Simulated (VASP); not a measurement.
# LaAs (I4/mmm) in VASP: a series of runs, part 2 of 2

VASP 6.6.1. The steps go on from the part before.

## 4. Single point, PBEsol (zz strain of -1 %)

Input file INCAR:

```
SYSTEM = LaAs
ALGO     = Normal         ! electronic algorithm
EDIFF    = 1E-6           ! SCF threshold, eV
ENCUT    = 520            ! plane-wave cutoff, eV
GGA      = PS             ! functional
ISIF     = 2              ! what is computed and relaxed
ISMEAR   = -1             ! smearing method
LASPH    = .True.         ! aspherical terms in the spheres
LCHARG   = .False.        ! write CHGCAR
LREAL    = .False.        ! projectors in reciprocal space
LWAVE    = .False.        ! write WAVECAR
NBANDS   = 15             ! bands
NELM     = 60             ! most SCF steps
PREC     = Accurate       ! precision mode
SIGMA    = 0.05           ! smearing width, eV
```

Input file KPOINTS:

```
k-points
0
Gamma
  12 12 12
  0 0 0
```

Input file POSCAR:

```
LaAs
1.0
    0.0000000000      3.0625000000      3.0318750000
    3.0625000000      0.0000000000      3.0318750000
    3.0625000000      3.0625000000      0.0000000000
La As
1 1
Direct
    0.0000000000      0.0000000000      0.0000000000
    0.5000000000      0.5000000000      0.5000000000
```

Potentials or basis: VASP PAW PBE potentials, release 64 (La, As).

On the command line:

```bash
$ cat potpaw_PBE.64/La/POTCAR potpaw_PBE.64/As/POTCAR > POTCAR
$ mpirun -np 1 vasp_std > vasp.out
```

OUTCAR:

```text
SYSTEM = LaAs
   EDIFF = 1E-6
   ENCUT = 520
   GGA = PS
   ISIF = 2
   ISMEAR = -1
   LASPH = .True.
   LREAL = .False.
   NELM = 60
   PREC = Accurate

 ion  position               nearest neighbor table
   1  0.000  0.000  0.000-   2 3.03   2 3.03   2 3.06   2 3.06   2 3.06   2 3.06
   2  0.500  0.500  0.500-   1 3.03   1 3.03   1 3.06   1 3.06   1 3.06   1 3.06

  LATTYP: Found a body centered tetragonal cell.
 ALAT       =     4.3310290348
 C/A-ratio  =     1.4000714267

  Lattice vectors:

 A1 = (   0.0000000000,  -3.0625000000,  -3.0318750000)
[... 609 lines left out ...]
     11       8.7127      0.00000
     12       8.9842      0.00000
     13       9.0209      0.00000
     14       9.0965      0.00000
     15       9.1414      0.00000

 [... further k-points ...]
[... 5 lines left out ...]
  --------------------------------------------------------------------------------------
  -------------------------------------------------------------------------------------
  Total       -0.0894736     -0.0894736      0.4490161      0.0000000      0.0000000      0.0000000
  in kB       -2.5206457     -2.5206457     12.6496655      0.0000000      0.0000000      0.0000000
  external PRESSURE =       2.5361247 kB  Pullay stress =       0.0000000 kB

 VOLUME and BASIS-vectors are now :
 -----------------------------------------------------------------------------
  energy-cutoff  :      520.00
  volume of cell :       56.87
      direct lattice vectors                 reciprocal lattice vectors
     0.000000000  3.062500000  3.031875000    -0.163265306  0.163265306  0.164914451
     3.062500000  0.000000000  3.031875000     0.163265306 -0.163265306  0.164914451
     3.062500000  3.062500000  0.000000000     0.163265306  0.163265306 -0.164914451

 POSITION                                       TOTAL-FORCE (eV/Angst)
 -----------------------------------------------------------------------------------
      0.00000      0.00000      0.00000         0.000000     -0.000000      0.000000
      3.06250      3.06250      3.03187        -0.000000      0.000000      0.000000
 -----------------------------------------------------------------------------------
    total drift:                                0.000000     -0.000000     -0.000000

  FREE ENERGIE OF THE ION-ELECTRON SYSTEM (eV)
  ---------------------------------------------------
  free  energy   TOTEN  =       -13.5332741237 eV

  energy  without entropy=      -13.5317667988  energy(sigma->0) =      -13.53252046
```

OSZICAR:

```text
N       E                     dE             d eps       ncg     rms          rms(c)
DAV:   1     0.128476911014E+03    0.12848E+03   -0.56957E+03  4938   0.135E+03
DAV:   2     0.498068158096E+00   -0.12798E+03   -0.11636E+03  6087   0.198E+02
DAV:   3    -0.131144299305E+02   -0.13612E+02   -0.13026E+02  7030   0.101E+02
DAV:   4    -0.137337504695E+02   -0.61932E+00   -0.61613E+00  8907   0.170E+01
DAV:   5    -0.137536846850E+02   -0.19934E-01   -0.19927E-01  6374   0.270E+00    0.330E+00
DAV:   6    -0.135516745200E+02    0.20201E+00   -0.59065E-01  8302   0.327E+00    0.198E+00
DAV:   7    -0.135321719858E+02    0.19503E-01   -0.68030E-02  8000   0.143E+00    0.851E-01
DAV:   8    -0.135321426179E+02    0.29368E-04   -0.18221E-02  7648   0.138E+00    0.171E-01
DAV:   9    -0.135329404786E+02   -0.79786E-03   -0.44953E-03  8702   0.574E-01    0.105E-01
DAV:  10    -0.135331707719E+02   -0.23029E-03   -0.84582E-04  8094   0.210E-01    0.489E-02
DAV:  11    -0.135332536478E+02   -0.82876E-04   -0.64857E-04  8416   0.198E-01    0.228E-02
DAV:  12    -0.135332642681E+02   -0.10620E-04   -0.71866E-05  6915   0.453E-02    0.224E-02
DAV:  13    -0.135332690046E+02   -0.47365E-05   -0.32109E-05  7647   0.470E-02    0.160E-02
DAV:  14    -0.135332777151E+02   -0.87105E-05   -0.15024E-04  7670   0.954E-02    0.237E-02
DAV:  15    -0.135332748228E+02    0.28922E-05   -0.12934E-05  8056   0.334E-02    0.116E-02
DAV:  16    -0.135332741237E+02    0.69916E-06   -0.21740E-06  6182   0.887E-03
   1 F= -.13533274E+02 E0= -.13532520E+02  d E =-.150732E-02
```

stdout:

```text
POSCAR found type information on POSCAR LaAs
 POSCAR found :  2 types and       2 ions
 scaLAPACK will be used
 -----------------------------------------------------------------------------
|                                                                             |
|                                                                             |
|     You enforced a specific xc type in the INCAR file but a different       |
|     I HOPE YOU KNOW WHAT YOU ARE DOING!                                     |
|                                                                             |
 -----------------------------------------------------------------------------

 LDA part: xc-table for (Slater+PW92), standard interpolation
 POSCAR, INCAR and KPOINTS ok, starting setup
 FFT: planning ... GRIDC
 FFT: planning ... GRID_SOFT
 FFT: planning ... GRID
 WAVECAR not read
 entering main loop
```

It took 2.5 min on 1 thread of AMD EPYC 9R45 (Zen 5), shared host; peak memory 0.29 GiB.

Results:

- Free energy: -13.5333 eV
- Pressure: 0.3 GPa
- Band gap on the k mesh: zero (band 8 reaches 6.22 eV, above the bottom of band 9 at 5.89 eV)

Stress tensor (GPa, compression positive):
```
-0.25  0.00  0.00
 0.00 -0.25  0.00
 0.00  0.00  1.26
```

Levels at points of the mesh, in eV from the Fermi level:
```
           k point  band 4  band 5  band 6  band 7  band 8  band 9  band 10  band 11  band 12  band 13
(0.00, 0.00, 0.00)  -15.50   -9.94    0.11    0.11    0.14    1.57     1.57     1.65     2.51     2.51
(0.50, 0.00, 0.00)  -15.54   -8.52   -3.27   -1.77   -1.77    2.35     2.67     2.68     2.95     2.96
(0.50, 0.50, 0.00)  -15.69   -9.57   -1.06   -0.26   -0.19   -0.19     2.79     2.82     2.91     2.91
(0.50, 0.00, 0.50)  -15.67   -9.57   -1.14   -0.25   -0.18   -0.14     2.79     2.83     2.90     2.90
```

Caveat: the cell differs from its parent crystal (zz strain of -1 %); the PAW data sets were made with another functional, which shifts forces and pressure a little; spin-orbit coupling is left out, which moves the levels of the heavy elements.

## 5. The runs side by side

| cell | gap on the mesh (eV) | pressure (GPa) |
| --- | --- | --- |
| a = 4.288, b = 4.288, c = 4.331 Å, angles 59.7, 59.7, 60.7°, 2 atoms | none | 1.0 |
| a = 4.309, b = 4.309, c = 4.288 Å, angles 60.2, 60.2, 59.7°, 2 atoms | none | 1.0 |
| a = 4.309, b = 4.309, c = 4.331 Å, angles 59.8, 59.8, 60.3°, 2 atoms | none | 0.3 |

Alike in all rows: task single point; level PBEsol; potentials or basis VASP PAW PBE potentials, release 64 (La, As); no spin polarisation; k mesh 12 × 12 × 12; cutoff (eV) 520; smearing fermi-dirac 0.05 eV.

Caveats: the PAW data sets were made with another functional, which shifts forces and pressure a little; spin-orbit coupling is left out, which moves the levels of the heavy elements.

Total energies depend on the potentials used, so only differences within one code and one set of settings carry meaning.
